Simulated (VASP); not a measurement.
# Se: restarted molecular dynamics, 2 variants

Se, P2_12_12 (no. 18), 8 atoms in the cell. PBE, molecular dynamics; PAW potentials Se (PBE set).

| Restart from | Temperature at the end (K) | The same without a restart (K) | Potential energy at the end (eV/atom) | The same without a restart (eV/atom) | Electronic steps in the first step after the restart | Time (s) |
|---|---|---|---|---|---|---|
| CONTCAR with velocities, WAVECAR read | 1232.0 | 1232.0 | -3.22775 | -3.22775 | 5 | 292 |
| CONTCAR with velocities, no WAVECAR | 1232.0 | 1232.0 | -3.22774 | -3.22775 | 14 | 285 |

Limits: 180 fs of 8 atoms are too short for converged averages; the cell is only 4.9 Å across, so each atom moves in step with near copies of itself.

## Input of the first row

INCAR.step1:
```
SYSTEM = Se
  ALGO = Fast
  ANDERSEN_PROB = 0.0
  EDIFF = 1E-6
  ENCUT = 210
  GGA = PE
  IBRION = 0
  ISIF = 2
  ISMEAR = -1
  ISYM = 0
  KPAR = 2
  LASPH = .True.
  LCHARG = .False.
  LREAL = Auto
  LWAVE = .True.
  MDALGO = 1
  NELM = 60
  NELMIN = 4
  NSW = 30
  POTIM = 3.0
  PREC = Normal
  RANDOM_SEED = 41811 0 0
  SIGMA = 0.069
  TEBEG = 1600
```

INCAR.step2, as INCAR.step1 but for:
```
- LWAVE = .True.
+ LWAVE = .False.
```

KPOINTS:
```
k-points
0
Gamma
  3 2 2
```

POSCAR.step1:
```
Se
1.0
    4.8681583976      0.0000000000      0.0000000000
    0.0000000000      7.9093295400      0.0000000000
    0.0000000000      0.0000000000      5.4804039912
Se
8
Direct
    0.1740806000      0.0989541900      0.3680818000
    0.1740806000      0.0989541900      0.8680818000
    0.3259194000      0.5989541900      0.1319182000
    0.3259194000      0.5989541900      0.6319182000
    0.8259194000      0.9010458100      0.3680818000
    0.8259194000      0.9010458100      0.8680818000
    0.6740806000      0.4010458100      0.1319182000
    0.6740806000      0.4010458100      0.6319182000
```

Commands (each step's output is kept before the next begins):
```
cat potpaw_PBE.64/Se/POTCAR > POTCAR
cp INCAR.step1 INCAR
cp POSCAR.step1 POSCAR
mpirun -np 2 vasp_std > vasp.out
cp CONTCAR POSCAR
cp INCAR.step2 INCAR
mpirun -np 2 vasp_std > vasp.out
```

Changes of the last row against the first:
```
(step 1)
- LWAVE = True
+ LWAVE = False
```

VASP 6.6.1 took 292 s on 2 cores (Intel Xeon Platinum 8259CL @ 2.50GHz (Skylake/Cascade Lake)), a shared host.
